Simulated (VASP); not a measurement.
# InPt3 (Pm-3m) in VASP: further runs, part 2 of 2

VASP 6.6.1. Earlier steps stand in the parts before.

## Step 3: Relaxation of cell and atoms, PBE

INCAR reads:

```
PREC = Accurate
ENCUT = 600
EDIFF = 1E-6
ISMEAR = 0
SIGMA = 0.1
LREAL = False
LASPH = True
NELM = 100
ALGO = Fast
ISIF = 3
LWAVE = False
LCHARG = False
GGA = PE
IBRION = 2
NSW = 100
EDIFFG = -0.005
```

KPOINTS reads:

```
regular mesh
0
Gamma
  10 10 10
```

POSCAR reads:

```
InPt3
1.0
    4.0505737718      0.0000000000      0.0000000000
    0.0000000000      4.0505737718      0.0000000000
    0.0000000000      0.0000000000      4.0505737718
In Pt
1 3
Direct
    0.0000000000      0.0000000000      0.0000000000
    0.5000000000      0.5000000000      0.0000000000
    0.0000000000      0.5000000000      0.5000000000
    0.5000000000      0.0000000000      0.5000000000
```

Potentials or basis: VASP PAW PBE potentials, release 64 (In_d, Pt).

Command:

```bash
$ cat potpaw_PBE.64/In_d/POTCAR potpaw_PBE.64/Pt/POTCAR > POTCAR
$ mpirun -np 1 vasp_std > vasp.out
```

OUTCAR:

```text
PREC = Accurate
   ENCUT = 600
   EDIFF = 1E-6
   ISMEAR = 0
   LREAL = False
   LASPH = True
   NELM = 100
   ISIF = 3
   GGA = PE
   IBRION = 2
   NSW = 100
   EDIFFG = -0.005

 ion  position               nearest neighbor table
   1  0.000  0.000  0.000-   2 2.86   3 2.86   4 2.86   3 2.86   4 2.86   2 2.86   3 2.86   3 2.86
                             2 2.86   4 2.86   4 2.86   2 2.86
   2  0.500  0.500  0.000-   1 2.86   3 2.86   4 2.86   3 2.86   4 2.86   1 2.86   4 2.86   4 2.86
                             1 2.86   3 2.86   3 2.86   1 2.86
   3  0.000  0.500  0.500-   1 2.86   2 2.86   4 2.86   1 2.86   2 2.86   1 2.86   4 2.86   1 2.86
                             2 2.86   4 2.86   2 2.86   4 2.86
   4  0.500  0.000  0.500-   1 2.86   2 2.86   3 2.86   1 2.86   2 2.86   2 2.86   3 2.86   2 2.86
                             1 2.86   3 2.86   1 2.86   3 2.86

  LATTYP: Found a simple cubic cell.
 ALAT       =     4.0505737718

  Lattice vectors:

 A1 = (   4.0505737718,   0.0000000000,   0.0000000000)
 A2 = (   0.0000000000,   4.0505737718,   0.0000000000)
 A3 = (   0.0000000000,   0.0000000000,   4.0505737718)

Analysis of symmetry for initial positions (statically):
=====================================================================
[... 182 lines left out ...]

  FORCE on cell =-STRESS in cart. coord.  units (eV):
  Direction    XX          YY          ZZ          XY          YZ          ZX
  --------------------------------------------------------------------------------------
  -------------------------------------------------------------------------------------
  Total       -0.1307858     -0.1307858     -0.1307858      0.0000000      0.0000000      0.0000000
  in kB       -3.1529811     -3.1529811     -3.1529811      0.0000000      0.0000000      0.0000000
  external PRESSURE =      -3.1529811 kB  Pullay stress =       0.0000000 kB
[... 63 lines left out ...]
--------------------------------------- Ionic step        3  -------------------------------------------

 number of electron      43.0000009 magnetization

 Free energy of the ion-electron system (eV)
  ---------------------------------------------------
  ext. energy  EPLUGINS =         0.00000000
  ---------------------------------------------------
  free energy    TOTEN  =       -22.27983768 eV

  energy without entropy =      -22.26497664  energy(sigma->0) =      -22.27240716

 E-fermi :  10.3967     XC(G=0): -12.8297

 val. band max:       10.3953859153   @ k =   0.3000   0.2000   0.1000
 cond. band min:      10.4017167175   @ k =   0.0000   0.0000   0.0000
 fundamental gap:      0.0063308023
 Fermi energy:        10.3966606500

 k-point     1 :       0.0000    0.0000    0.0000
  band No.  band energies     occupation
      1      -3.8663      2.00000
      2      -3.8663      2.00000
      3      -3.8144      2.00000
      4      -3.8144      2.00000
      5      -3.8144      2.00000
      6       0.2750      2.00000
[... 661 lines left out ...]
     24      13.4674      0.00000
     25      15.5401      0.00000

 [... further k-points ...]
[... 5 lines left out ...]
  --------------------------------------------------------------------------------------
  -------------------------------------------------------------------------------------
  Total        0.0000279      0.0000279      0.0000279      0.0000000      0.0000000      0.0000000
  in kB        0.0006742      0.0006742      0.0006742      0.0000000      0.0000000      0.0000000
  external PRESSURE =       0.0006742 kB  Pullay stress =       0.0000000 kB
[... 19 lines left out ...]
  FREE ENERGIE OF THE ION-ELECTRON SYSTEM (eV)
  ---------------------------------------------------
  free  energy   TOTEN  =       -22.2798376824 eV

  energy  without entropy=      -22.2649766357  energy(sigma->0) =      -22.27240716

 reached required accuracy - stopping structural energy minimisation
```

OSZICAR:

```text
N       E                     dE             d eps       ncg     rms          rms(c)
DAV:   1     0.423328650625E+03    0.42333E+03   -0.22723E+04  2800   0.227E+03
[... 27 lines left out ...]
RMM:   2    -0.222800132612E+02    0.35352E-02   -0.10034E-02  2801   0.873E-01    0.147E-01
RMM:   3    -0.222798436153E+02    0.16965E-03   -0.13627E-03  3660   0.378E-01    0.714E-02
RMM:   4    -0.222798351888E+02    0.84265E-05   -0.31956E-04  3576   0.132E-01    0.357E-02
RMM:   5    -0.222798373972E+02   -0.22085E-05   -0.65971E-05  3767   0.674E-02    0.366E-02
RMM:   6    -0.222798381642E+02   -0.76696E-06   -0.12312E-05  2708   0.256E-02    0.582E-02
RMM:   7    -0.222798385408E+02   -0.37664E-06   -0.12914E-05  2848   0.356E-02    0.132E-02
RMM:   8    -0.222798376824E+02    0.85847E-06   -0.23445E-06  1671   0.178E-02
   3 F= -.22279838E+02 E0= -.22272407E+02  d E =-.120855E-03
```

It took 2.2 min on 1 thread of AMD EPYC 9R14 (Zen 4), shared host; peak memory 0.23 GiB.

What came out:

| Quantity | Value |
| --- | --- |
| Free energy | -22.2798 eV |
| Relaxed volume | 16.58 Å³/atom |
| Relaxed cell | a = 4.048 Å, b = 4.048 Å, c = 4.048 Å, α = 90.00°, β = 90.00°, γ = 90.00° |
| Space group after relaxing (to 0.05 Å) | Pm-3m (No. 221) |
| Energy gained by relaxing | 0.0 meV/atom |
| Ionic steps | 3 |
| Pressure after relaxing | 0.0 GPa |
| Band gap on the k mesh | none (metal or under the smearing width) |

Step by step:
| step | energy change (eV) | largest force (eV/Å) | pressure (GPa) | volume (Å³) |
| --- | --- | --- | --- | --- |
| 1 | 0.0000 | 0.0000 | -0.32 | 66.46 |
| 2 | 0.0002 | 0.0000 | 0.73 | 66.14 |
| 3 | -0.0001 | 0.0000 | 0.00 | 66.33 |

Final structure:
```cif
data_structure
_symmetry_space_group_name_H-M 'P 1'
_symmetry_Int_Tables_number 1
_cell_length_a 4.0479
_cell_length_b 4.0479
_cell_length_c 4.0479
_cell_angle_alpha 90.000
_cell_angle_beta 90.000
_cell_angle_gamma 90.000
_cell_volume 66.33
loop_
_atom_site_label
_atom_site_type_symbol
_atom_site_fract_x
_atom_site_fract_y
_atom_site_fract_z
_atom_site_occupancy
In1 In 0.00000 0.00000 0.00000 1
Pt1 Pt 0.50000 0.50000 0.00000 1
Pt2 Pt 0.00000 0.50000 0.50000 1
Pt3 Pt 0.50000 0.00000 0.50000 1
```

Levels at points of the mesh, in eV from the Fermi level:
| k point | band 18 | band 19 | band 20 | band 21 | band 22 | band 23 | band 24 | band 25 |
| --- | --- | --- | --- | --- | --- | --- | --- | --- |
| (0.00, 0.00, 0.00) | 0.01 | 0.44 | 0.44 | 0.44 | 0.47 | 0.47 | 0.47 | 5.33 |
| (0.50, 0.00, 0.00) | -1.89 | -1.89 | -1.77 | -0.70 | 0.47 | 3.88 | 5.66 | 5.66 |
| (0.50, 0.50, 0.00) | -2.18 | -1.69 | -1.50 | -1.44 | -0.50 | 1.42 | 1.42 | 7.03 |
| (0.50, 0.50, 0.50) | -1.80 | -1.44 | -1.44 | -0.13 | 0.06 | 0.06 | 0.06 | 2.95 |

The run has no spin-orbit coupling, so splittings on Pt are missing.
